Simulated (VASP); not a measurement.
# PrPd3 (Pm-3m) in VASP: single point with r2SCAN

Aim: the single point of PrPd3 with r2SCAN.

Everything below comes from runs of VASP 6.6.1. Logs are shortened: lines on timing, memory, paths and dates and some standing lists are left out, and cuts for length are marked.

## 1. The cell of the first run

It takes space group Pm-3m (No. 221, cubic). The conventional cell has a = 4.214 Å, b = 4.214 Å, c = 4.214 Å, α = 90.00°, β = 90.00°, γ = 90.00°. Pd (site symmetry 4/mmm) has 8 Pd at 2.98 Å and 4 Pr at 2.98 Å within 3.9 Å. Within 3.9 Å of Pr (site symmetry m-3m) lie 12 Pd at 2.98 Å.

## 2. Single point, r2SCAN, collinear spin, ferromagnetic start

POSCAR

```
PrPd3
1.0
    4.2138523100      0.0000000000      0.0000000000
    0.0000000000      4.2138523100      0.0000000000
    0.0000000000      0.0000000000      4.2138523100
Pd Pr
3 1
Direct
    0.0000000000      0.5000000000      0.5000000000
    0.5000000000      0.0000000000      0.5000000000
    0.5000000000      0.5000000000      0.0000000000
    0.0000000000      0.0000000000      0.0000000000
```

INCAR.step1

```
ALGO     = Normal         # electronic algorithm
EDIFF    = 1E-4           # SCF threshold, eV
ENCUT    = 520            # plane-wave cutoff, eV
GGA      = PE             # functional
ISMEAR   = -1             # smearing method
ISPIN    = 2              # spin polarisation
ISYM     = 0            
LASPH    = True           # aspherical terms in the spheres
LCHARG   = False          # write CHGCAR
LMAXMIX  = 6              # l up to which the mixer works
LREAL    = False          # projectors in reciprocal space
LWAVE    = True           # write WAVECAR
MAGMOM   = 1 1 1 2        # initial moments
NBANDS   = 34             # bands
NELM     = 150            # most SCF steps
PREC     = Accurate       # precision mode
SIGMA    = 0.0771         # smearing width, eV
```

INCAR.step2

```
ALGO     = Normal         # electronic algorithm
EDIFF    = 1E-6           # SCF threshold, eV
ENCUT    = 520            # plane-wave cutoff, eV
ISIF     = 2              # what is computed and relaxed
ISMEAR   = -1             # smearing method
ISPIN    = 2              # spin polarisation
ISTART   = 1            
ISYM     = 0            
LASPH    = True           # aspherical terms in the spheres
LCHARG   = False          # write CHGCAR
LMAXMIX  = 6              # l up to which the mixer works
LMIXTAU  = True         
LORBIT   = 11             # projections on sites
LREAL    = False          # projectors in reciprocal space
LWAVE    = False          # write WAVECAR
MAGMOM   = 1 1 1 2        # initial moments
METAGGA  = R2SCAN         # meta-GGA
NBANDS   = 34             # bands
NELM     = 150            # most SCF steps
PREC     = Accurate       # precision mode
SIGMA    = 0.0771         # smearing width, eV
```

KPOINTS

```
Automatic mesh
0
Gamma
  4 4 4
  0.5 0.5 0.5
```

Potentials or basis: VASP PAW PBE potentials, release 64 (Pd, Pr).

Started as:

```
> cat potpaw_PBE.64/Pd/POTCAR potpaw_PBE.64/Pr/POTCAR > POTCAR
> cp INCAR.step1 INCAR
> mpirun -np 1 vasp_std > vasp.out
> cp INCAR.step2 INCAR
> mpirun -np 1 vasp_std > vasp.out
```

OUTCAR:

```text
EDIFF = 1E-6
   ENCUT = 520
   ISIF = 2
   ISMEAR = -1
   ISPIN = 2
   ISTART = 1
   ISYM = 0
   LASPH = True
   LORBIT = 11
   LREAL = False
   METAGGA = R2SCAN
   NELM = 150
   PREC = Accurate

 ion  position               nearest neighbor table
   1  0.000  0.500  0.500-   2 2.98   3 2.98   4 2.98   3 2.98   4 2.98   2 2.98   4 2.98   4 2.98
                             2 2.98   3 2.98   3 2.98   2 2.98
   2  0.500  0.000  0.500-   1 2.98   3 2.98   4 2.98   3 2.98   4 2.98   1 2.98   3 2.98   3 2.98
                             1 2.98   4 2.98   4 2.98   1 2.98
   3  0.500  0.500  0.000-   1 2.98   2 2.98   4 2.98   1 2.98   2 2.98   2 2.98   4 2.98   2 2.98
                             1 2.98   4 2.98   1 2.98   4 2.98
   4  0.000  0.000  0.000-   1 2.98   2 2.98   3 2.98   1 2.98   2 2.98   1 2.98   3 2.98   1 2.98
                             2 2.98   3 2.98   2 2.98   3 2.98

IMPORTANT INFORMATION: All symmetrisations will be switched off!
NOSYMM: (Re-)initialisation of all symmetry stuff for point group C_1.

----------------------------------------------------------------------------------------

                                     Primitive cell

  volume of cell :      74.8235

  direct lattice vectors                    reciprocal lattice vectors
     4.213852310  0.000000000  0.000000000     0.237312541  0.000000000  0.000000000
     0.000000000  4.213852310  0.000000000     0.000000000  0.237312541  0.000000000
     0.000000000  0.000000000  4.213852310     0.000000000  0.000000000  0.237312541

  length of vectors
     4.213852310  4.213852310  4.213852310     0.237312541  0.237312541  0.237312541

  position of ions in fractional coordinates (direct lattice)
     0.000000000  0.500000000  0.500000000
     0.500000000  0.000000000  0.500000000
     0.500000000  0.500000000  0.000000000
     0.000000000  0.000000000  0.000000000

  ion indices of the primitive-cell ions
   primitive index   ion index
                 1           1
                 2           2
                 3           3
                 4           4

----------------------------------------------------------------------------------------

 KPOINTS: Automatic mesh

Automatic generation of k-mesh.
 Grid dimensions read from file:
 generate k-points for:    4    4    4

 Generating k-lattice:

  Cartesian coordinates                     Fractional coordinates (reciprocal lattice)
     0.059328135  0.000000000  0.000000000     0.250000000  0.000000000  0.000000000
[... 88 lines left out ...]
   LEPSILON=     F    determine dielectric tensor
   LRPA    =     F    only Hartree local field effects (RPA)
 spin polarized calculation
  energy-cutoff  :      520.00
  volume of cell :       74.82
 maximum number of plane-waves:      2027
   NGX = 15   NGY = 15   NGZ = 15

 number of electron      42.9999998 magnetization       2.1267725

 Free energy of the ion-electron system (eV)
  ---------------------------------------------------
  ext. energy  EPLUGINS =         0.00000000
  ---------------------------------------------------
  free energy    TOTEN  =      -103.17588715 eV

  energy without entropy =     -103.02359595  energy(sigma->0) =     -103.09974155

 E-fermi :   8.1814     XC(G=0): -12.9186

 val. band max:        8.1809441275   @ k =   0.1250  -0.1250   0.3750
 cond. band min:       8.1833583764   @ k =   0.1250   0.3750   0.1250
 fundamental gap:      0.0024142489
 Fermi energy:         8.1814085961

 spin component 1

 k-point     1 :       0.1250    0.1250    0.1250
  band No.  band energies     occupation
      1     -28.3447      1.00000
      2      -9.9432      1.00000
      3      -9.9057      1.00000
      4      -9.8967      1.00000
      5       3.1123      1.00000
      6       3.8146      1.00000
[... 853 lines left out ...]
     32      11.4535      0.00000
     33      13.7681      0.00000

 [... further k-points ...]

 spin component 2

 k-point     1 :       0.1250    0.1250    0.1250
  band No.  band energies     occupation
      1     -27.3028      1.00000
      2      -9.2150      1.00000
      3      -9.1739      1.00000
      4      -9.1576      1.00000
      5       3.2884      1.00000
      6       3.9002      1.00000
[... 853 lines left out ...]
     32      11.9826      0.00000
     33      14.1965      0.00000

 [... further k-points ...]

 [bands above 33 left out]

------------------------ aborting loop because EDIFF is reached ----------------------------------------

  FORCE on cell =-STRESS in cart. coord.  units (eV):
  Direction    XX          YY          ZZ          XY          YZ          ZX
  --------------------------------------------------------------------------------------
  -------------------------------------------------------------------------------------
  Total       -2.0767500     -2.0772041     -2.0740099     -0.0000562     -0.0047449     -0.0002358
  in kB      -44.4689494    -44.4786742    -44.4102764     -0.0012042     -0.1016023     -0.0050486
  external PRESSURE =     -44.4526333 kB  Pullay stress =       0.0000000 kB

 VOLUME and BASIS-vectors are now :
 -----------------------------------------------------------------------------
  energy-cutoff  :      520.00
  volume of cell :       74.82
      direct lattice vectors                 reciprocal lattice vectors
     4.213852310  0.000000000  0.000000000     0.237312541  0.000000000  0.000000000
     0.000000000  4.213852310  0.000000000     0.000000000  0.237312541  0.000000000
     0.000000000  0.000000000  4.213852310     0.000000000  0.000000000  0.237312541

 POSITION                                       TOTAL-FORCE (eV/Angst)
 -----------------------------------------------------------------------------------
      0.00000      2.10693      2.10693        -0.000002     -0.000000     -0.000006
      2.10693      0.00000      2.10693        -0.000008      0.000003      0.000017
      2.10693      2.10693      0.00000         0.000008      0.000008      0.000011
      0.00000      0.00000      0.00000         0.000002     -0.000011     -0.000022
 -----------------------------------------------------------------------------------
    total drift:                               -0.000008     -0.000026     -0.000012

  FREE ENERGIE OF THE ION-ELECTRON SYSTEM (eV)
  ---------------------------------------------------
  free  energy   TOTEN  =      -103.1758871528 eV

  energy  without entropy=     -103.0235959456  energy(sigma->0) =     -103.09974155

 total charge

# of ion       s       p       d       f       tot
--------------------------------------------------
    1        0.515   0.328   8.577   0.000   9.419
    2        0.515   0.328   8.577   0.000   9.419
    3        0.515   0.328   8.577   0.000   9.419
    4        2.006   5.352   0.566   2.100  10.023
--------------------------------------------------
tot          3.550   6.335  26.296   2.100  38.281

 magnetization (x)

# of ion       s       p       d       f       tot
--------------------------------------------------
    1        0.005   0.027  -0.065   0.000  -0.033
    2        0.005   0.027  -0.065   0.000  -0.033
    3        0.005   0.027  -0.065   0.000  -0.033
    4       -0.016  -0.074   0.060   1.928   1.898
--------------------------------------------------
tot          0.001   0.006  -0.136   1.928   1.799
```

Run time: 8 min. Hardware: 1 thread of Intel Xeon 6975P-C (Granite Rapids), shared host; peak memory 0.32 GiB.

What came out:

* Free energy: -103.1759 eV
* Pressure: -4.4 GPa
* Net moment: 2.13 μB per cell
* Site moments: Pd -0.03; Pr +1.90 μB
* Valence electrons inside the program's atomic spheres: Pd 9.42; Pr 10.02

Levels at points of the mesh, in eV from the Fermi level:
Spin up:
| k point | band 20 | band 21 | band 22 | band 23 | band 24 | band 25 | band 26 | band 27 |
| --- | --- | --- | --- | --- | --- | --- | --- | --- |
| (0.12, 0.12, 0.12) | -0.37 | -0.21 | -0.17 | -0.16 | 1.19 | 1.40 | 1.43 | 2.12 |
Spin down:
| k point | band 17 | band 18 | band 19 | band 20 | band 21 | band 22 | band 23 | band 24 |
| --- | --- | --- | --- | --- | --- | --- | --- | --- |
| (0.12, 0.12, 0.12) | -1.08 | -0.92 | -0.92 | -0.42 | 1.86 | 2.19 | 2.19 | 2.44 |

Caveat: the k points lie up to 0.37 Å⁻¹ apart; the magnetic or orbital state may not be the lowest; the PAW data sets were made with another functional, which shifts forces and pressure a little; spin-orbit coupling is left out, which moves the levels of the heavy elements; semilocal functionals describe open f shells poorly, which spoils levels, moments and volumes. The state reached can hang on the start; a lower one may exist.
